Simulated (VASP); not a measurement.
# Pb2Au (I4/mcm) in VASP: further runs, part 2 of 2

VASP 6.6.1. Earlier steps stand in the parts before.

## (4) Single point, PBEsol (26.11 Å³/atom)

This run uses another cell than the first one, of 26.11 Å³/atom.

Contents of INCAR:

```
  PREC = Accurate
  ENCUT = 520
  EDIFF = 1E-7
  ISMEAR = 0
  SIGMA = 0.1
  LREAL = False
  LASPH = True
  NELM = 60
  ALGO = Fast
  ISIF = 2
  LWAVE = False
  LCHARG = False
  GGA = PS
  NBANDS = 48
```

Contents of KPOINTS:

```
regular mesh
0
Gamma
  8 8 8
```

Contents of POSCAR:

```
Pb2Au
1.0
   -3.7019482862      3.7019482862      2.8575163219
    3.7019482862     -3.7019482862      2.8575163219
    3.7019482862      3.7019482862     -2.8575163219
Pb Au
4 2
Direct
    0.1595319326      0.6595319326      0.8190638651
    0.6595319326      0.8404680674      0.5000000000
    0.8404680674      0.3404680674      0.1809361349
    0.3404680674      0.1595319326      0.5000000000
    0.7500000000      0.7500000000      0.0000000000
    0.2500000000      0.2500000000      0.0000000000
```

Potentials or basis: VASP PAW PBE potentials, release 64 (Pb_d, Au).

Started as:

```console
$ cat potpaw_PBE.64/Pb_d/POTCAR potpaw_PBE.64/Au/POTCAR > POTCAR
$ mpirun -np 1 vasp_std > vasp.out
```

OUTCAR:

```text
PREC = Accurate
   ENCUT = 520
   EDIFF = 1E-7
   ISMEAR = 0
   LREAL = False
   LASPH = True
   NELM = 60
   ISIF = 2
   GGA = PS

 ion  position               nearest neighbor table
   1  0.160  0.660  0.819-   5 3.13   6 3.13   5 3.13   6 3.13   3 3.34   3 3.43   3 3.43   4 3.71
                             2 3.71   2 3.71   4 3.71   4 3.94   2 3.94   2 3.94   4 3.94
   2  0.660  0.840  0.500-   6 3.13   5 3.13   5 3.13   6 3.13   4 3.34   4 3.43   4 3.43   3 3.71
                             1 3.71   1 3.71   3 3.71   1 3.94   3 3.94   1 3.94   3 3.94
   3  0.840  0.340  0.181-   5 3.13   6 3.13   5 3.13   6 3.13   1 3.34   1 3.43   1 3.43   2 3.71
                             4 3.71   4 3.71   2 3.71   4 3.94   2 3.94   4 3.94   2 3.94
   4  0.340  0.160  0.500-   5 3.13   6 3.13   6 3.13   5 3.13   2 3.34   2 3.43   2 3.43   3 3.71
                             1 3.71   1 3.71   3 3.71   1 3.94   3 3.94   3 3.94   1 3.94
   5  0.750  0.750  0.000-   6 2.86   6 2.86   4 3.13   2 3.13   4 3.13   2 3.13   1 3.13   3 3.13
                             3 3.13   1 3.13
   6  0.250  0.250  0.000-   5 2.86   5 2.86   2 3.13   4 3.13   2 3.13   4 3.13   3 3.13   1 3.13
                             1 3.13   3 3.13

  LATTYP: Found a body centered tetragonal cell.
 ALAT       =     7.4038965724
 C/A-ratio  =     0.7718952565

  Lattice vectors:

 A1 = (  -3.7019482862,   3.7019482862,   2.8575163219)
 A2 = (   3.7019482862,  -3.7019482862,   2.8575163219)
 A3 = (   3.7019482862,   3.7019482862,  -2.8575163219)

Analysis of symmetry for initial positions (statically):
=====================================================================
 Subroutine PRICEL returns:
 Original cell was already a primitive cell.

 Routine SETGRP: Setting up the symmetry group for a
 body centered tetragonal supercell.

 Subroutine GETGRP returns: Found 16 space group operations
 (whereof  8 operations were pure point group operations)
 out of a pool of 16 trial point group operations.

The static configuration has the point symmetry C_4h.
 The point group associated with its full space group is D_4h.

Analysis of symmetry for dynamics (positions and initial velocities):
=====================================================================
 Subroutine PRICEL returns:
 Original cell was already a primitive cell.

 Routine SETGRP: Setting up the symmetry group for a
 body centered tetragonal supercell.

 Subroutine GETGRP returns: Found 16 space group operations
 (whereof  8 operations were pure point group operations)
 out of a pool of 16 trial point group operations.

The dynamic configuration has the point symmetry C_4h.
 The point group associated with its full space group is D_4h.

 Subroutine INISYM returns: Found 16 space group operations
 (whereof  8 operations are pure point group operations),
 and found     1 'primitive' translations

----------------------------------------------------------------------------------------

                                     Primitive cell

  volume of cell :     156.6424

  direct lattice vectors                    reciprocal lattice vectors
    -3.701948286  3.701948286  2.857516322     0.000000000  0.135064015  0.174977128
     3.701948286 -3.701948286  2.857516322     0.135064015  0.000000000  0.174977128
     3.701948286  3.701948286 -2.857516322     0.135064015  0.135064015  0.000000000

  length of vectors
     5.964414620  5.964414620  5.964414620     0.221041362  0.221041362  0.191009362

  position of ions in fractional coordinates (direct lattice)
     0.159531933  0.659531933  0.819063865
[... 69 lines left out ...]
   number of dos      NEDOS =    301   number of ions     NIONS =      6
   total plane-waves  NPLWV = 110592
   dimension x,y,z NGX =    48 NGY =   48 NGZ =   48
   dimension x,y,z NGXF=    96 NGYF=   96 NGZF=   96
   ions per type =               4   2
   NGX,Y,Z   is equivalent  to a cutoff of  13.38, 13.38, 13.38 a.u.
   NGXF,Y,Z  is equivalent  to a cutoff of  26.76, 26.76, 26.76 a.u.
 SYSTEM =  unknown system
   PREC   = accura    normal or accurate (medium, high low for compatibility)
   ISTART =      0    job   : 0-new  1-cont  2-samecut
   ICHARG =      2    charge: 1-file 2-atom 10-const
   ISPIN  =      1    spin polarized calculation?
   LNONCOLLINEAR =      F non collinear calculations
   LSORBIT =      F    spin-orbit coupling
   LASPH  =      T    aspherical Exc in radial PAW
   ENCUT  =  520.0 eV  38.22 Ry    6.18 a.u.  11.09 11.09 11.09*2*pi/ulx,y,z
   NELM   =     60;   NELMIN=  2; NELMDL= -5     # of ELM steps
   EDIFF  = 0.1E-06   stopping-criterion for ELM
   LREAL  =      F    real-space projection
   EDIFFG = 0.1E-05   stopping-criterion for IOM
   NSW    =      0    number of steps for IOM
   IBRION =     -1    ionic relax: 0-MD 1-quasi-New 2-CG
   NFREE  =      0    steps in history (QN), initial steepest desc. (CG)
   ISIF   =      2    stress and relaxation
   ISYM   =      2    0-nonsym 1-usesym 2-fastsym
   POTIM  = 0.5000    time-step for ionic-motion
   TEBEG  =    0.0;   TEEND  =   0.0 temperature during run
   PSTRESS=    0.0 pullay stress
   NELECT =      78.0000    total number of electrons
   NUPDOWN=      -1.0000    fix difference up-down
   EMIN   =  10.00;   EMAX   =-10.00  energy-range for DOS
   EFERMI =   0.00;   METHOD = LEGACY
   ISMEAR =     0;   SIGMA  =   0.10  broadening in eV -4-tet -1-fermi 0-gaus
   EFERMI_NEDOS =   21; number of points for ismear=-14 and -15
   IALGO  =     68    algorithm
   IMIX   =      4    mixing-type and parameters
     AMIX     =   0.40;   BMIX     =  1.00
     AMIX_MAG =   1.60;   BMIX_MAG =  1.00
  volume/ion in A,a.u.               =      26.11       176.18
  Fermi-wavevector in a.u.,A,eV,Ry     =   1.297587  2.452084 22.908573  1.683733
  Thomas-Fermi vector in A             =   2.428970
   LORBIT       =      0    0 simple, 1 ext, 2 COOP (PROOUT), +10 PAW based schemes
   GGA     = PS    functional components
   LHFCALC =     F    Hartree Fock is set to
   AEXX    =    0.0000 exact exchange contribution
   IVDW    =     0    specifies the selected vdW correction
   LEPSILON=     F    determine dielectric tensor
   LRPA    =     F    only Hartree local field effects (RPA)
 non-spin polarized calculation
 RMM-DIIS sequential band-by-band and
 Gauss-broadening in eV      SIGMA  =   0.10
  energy-cutoff  :      520.00
  volume of cell :      156.64
 maximum number of plane-waves:      4250
 NGX is ok and might be reduce to    48
   NGX = 23   NGY = 23   NGZ = 23

 number of electron      78.0000003 magnetization

 Free energy of the ion-electron system (eV)
  ---------------------------------------------------
  ext. energy  EPLUGINS =         0.00000000
  ---------------------------------------------------
  free energy    TOTEN  =       -24.28333137 eV

  energy without entropy =      -24.27163540  energy(sigma->0) =      -24.27748339

 E-fermi :   7.4186     XC(G=0): -10.8627

 val. band max:        7.4157619915   @ k =   0.3750   0.3750   0.0000
 cond. band min:       7.4227897198   @ k =  -0.3750   0.5000   0.1250
 fundamental gap:      0.0070277283
 Fermi energy:         7.4185735614

 k-point     1 :       0.0000    0.0000    0.0000
  band No.  band energies     occupation
      1      -9.4891      2.00000
      2      -9.4572      2.00000
      3      -9.4415      2.00000
      4      -9.4415      2.00000
      5      -9.4276      2.00000
      6      -9.4276      2.00000
[... 1213 lines left out ...]
     47      11.6721      0.00000
     48      11.6721      0.00000

 [... further k-points ...]

------------------------ aborting loop because EDIFF is reached ----------------------------------------

  FORCE on cell =-STRESS in cart. coord.  units (eV):
  Direction    XX          YY          ZZ          XY          YZ          ZX
  --------------------------------------------------------------------------------------
  -------------------------------------------------------------------------------------
  Total       -1.9291541     -1.9291541     -1.9553538      0.0000000      0.0000000      0.0000000
  in kB      -19.7318633    -19.7318633    -19.9998397      0.0000000      0.0000000      0.0000000
  external PRESSURE =     -19.8211888 kB  Pullay stress =       0.0000000 kB

 VOLUME and BASIS-vectors are now :
 -----------------------------------------------------------------------------
  energy-cutoff  :      520.00
  volume of cell :      156.64
      direct lattice vectors                 reciprocal lattice vectors
    -3.701948286  3.701948286  2.857516322     0.000000000  0.135064015  0.174977128
     3.701948286 -3.701948286  2.857516322     0.135064015  0.000000000  0.174977128
     3.701948286  3.701948286 -2.857516322     0.135064015  0.135064015  0.000000000

 POSITION                                       TOTAL-FORCE (eV/Angst)
 -----------------------------------------------------------------------------------
      4.88311      1.18116      0.00000         0.000792      0.000792      0.000000
      2.52079      1.18116      2.85752        -0.000792      0.000792      0.000000
     -1.18116      2.52079      2.85752        -0.000792     -0.000792     -0.000000
      1.18116      2.52079      0.00000         0.000792     -0.000792      0.000000
      0.00000      0.00000      4.28627        -0.000000      0.000000      0.000000
      0.00000      0.00000      1.42876        -0.000000      0.000000      0.000000
 -----------------------------------------------------------------------------------
    total drift:                               -0.000000      0.000000     -0.000000

  FREE ENERGIE OF THE ION-ELECTRON SYSTEM (eV)
  ---------------------------------------------------
  free  energy   TOTEN  =       -24.2833313746 eV

  energy  without entropy=      -24.2716353998  energy(sigma->0) =      -24.27748339
```

OSZICAR:

```text
N       E                     dE             d eps       ncg     rms          rms(c)
DAV:   1     0.951568987601E+03    0.95157E+03   -0.37141E+04  5664   0.194E+03
DAV:   2     0.894527871820E+02   -0.86212E+03   -0.83195E+03  5744   0.536E+02
DAV:   3    -0.203059230723E+02   -0.10976E+03   -0.10473E+03  6848   0.221E+02
DAV:   4    -0.251417671082E+02   -0.48358E+01   -0.48080E+01  6800   0.481E+01
DAV:   5    -0.253137325156E+02   -0.17197E+00   -0.17194E+00  6872   0.845E+00    0.801E+00
RMM:   6    -0.243909851248E+02    0.92275E+00   -0.44400E+00  5742   0.777E+00    0.597E+00
RMM:   7    -0.243075122855E+02    0.83473E-01   -0.34078E-01  6418   0.425E+00    0.352E+00
RMM:   8    -0.242856623872E+02    0.21850E-01   -0.16010E-01  5921   0.194E+00    0.292E-01
RMM:   9    -0.242839577010E+02    0.17047E-02   -0.57796E-02  6439   0.181E+00    0.406E-01
RMM:  10    -0.242830806456E+02    0.87706E-03   -0.13969E-02  7122   0.833E-01    0.873E-02
RMM:  11    -0.242832477115E+02   -0.16707E-03   -0.36094E-03  7590   0.473E-01    0.468E-02
RMM:  12    -0.242833263495E+02   -0.78638E-04   -0.14427E-03  8436   0.236E-01    0.634E-02
RMM:  13    -0.242833363816E+02   -0.10032E-04   -0.16642E-04  8536   0.730E-02    0.286E-02
RMM:  14    -0.242833335202E+02    0.28614E-05   -0.49157E-05  7510   0.360E-02    0.160E-02
RMM:  15    -0.242833331073E+02    0.41291E-06   -0.12542E-05  8572   0.196E-02    0.932E-03
RMM:  16    -0.242833319718E+02    0.11355E-05   -0.21786E-06  6687   0.779E-03    0.310E-03
RMM:  17    -0.242833313816E+02    0.59015E-06   -0.70511E-07  5775   0.473E-03    0.108E-03
RMM:  18    -0.242833313746E+02    0.69685E-08   -0.15379E-07  3637   0.302E-03
   1 F= -.24283331E+02 E0= -.24277483E+02  d E =-.116960E-01
```

stdout:

```text
POSCAR found type information on POSCAR PbAu
 POSCAR found :  2 types and       6 ions
 scaLAPACK will be used
 -----------------------------------------------------------------------------
|                                                                             |
|                                                                             |
|     You enforced a specific xc type in the INCAR file but a different       |
|     I HOPE YOU KNOW WHAT YOU ARE DOING!                                     |
|                                                                             |
 -----------------------------------------------------------------------------

 LDA part: xc-table for (Slater+PW92), standard interpolation
 POSCAR, INCAR and KPOINTS ok, starting setup
 FFT: planning ... GRIDC
 FFT: planning ... GRID_SOFT
 FFT: planning ... GRID
 WAVECAR not read
 entering main loop
```

Wall time 4.6 min (1 thread of Intel Xeon 6975P-C (Granite Rapids), shared host); peak memory 0.55 GiB.

Results:

* Free energy: -24.2833 eV
* Pressure: -2.0 GPa
* Band gap on the k mesh: zero (bands 39 and 40 overlap by 2.71 eV)

Levels at points of the mesh, in eV from the Fermi level:
```tsv
k point	band 36	band 37	band 38	band 39	band 40	band 41	band 42	band 43
(0.00, 0.00, 0.00)	-1.50	-1.50	-1.44	-1.44	-1.31	-0.98	0.14	1.30
(0.50, 0.00, 0.00)	-3.32	-1.26	-1.26	0.36	0.36	1.73	1.73	3.39
(0.50, 0.50, 0.00)	-2.32	-1.86	-1.77	-0.84	-0.49	1.43	2.84	3.44
(0.50, 0.50, 0.50)	-1.48	-0.86	1.11	1.40	1.40	1.95	2.33	2.33
```

Caveat: the PAW data sets were made with another functional, which shifts forces and pressure a little; spin-orbit coupling is left out, which moves the levels of the heavy elements.

## (5) Overview

| cell | further INCAR settings | gap on the mesh (eV) | pressure (GPa) |
| --- | --- | --- | --- |
| a = 5.843 Å, angles 103.4, 103.4, 122.5°, 6 atoms, atomic positions A | ALGO = Fast; EDIFF = 1e-07; NBANDS = 48 | none | 2.1 |
| a = 5.905 Å, angles 103.3, 103.3, 122.7°, 6 atoms, atomic positions B | ALGO = Fast; EDIFF = 1e-06; NBANDS = 48 | none | -0.1 |
| a = 5.964 Å, angles 103.3, 103.3, 122.7°, 6 atoms, atomic positions C | ALGO = Fast; EDIFF = 1e-07; NBANDS = 48 | none | -2.0 |

Alike in all rows: task single point; level PBEsol; potentials or basis VASP PAW PBE potentials, release 64 (Pb_d, Au); no spin polarisation; k mesh 8 × 8 × 8; cutoff (eV) 520; smearing gaussian 0.1 eV.

Caveats: the PAW data sets were made with another functional, which shifts forces and pressure a little; spin-orbit coupling is left out, which moves the levels of the heavy elements.

Absolute energies hang on the potentials; compare differences alone.

The gap in the log of VASP goes by the Fermi energy; the results here count the filled bands.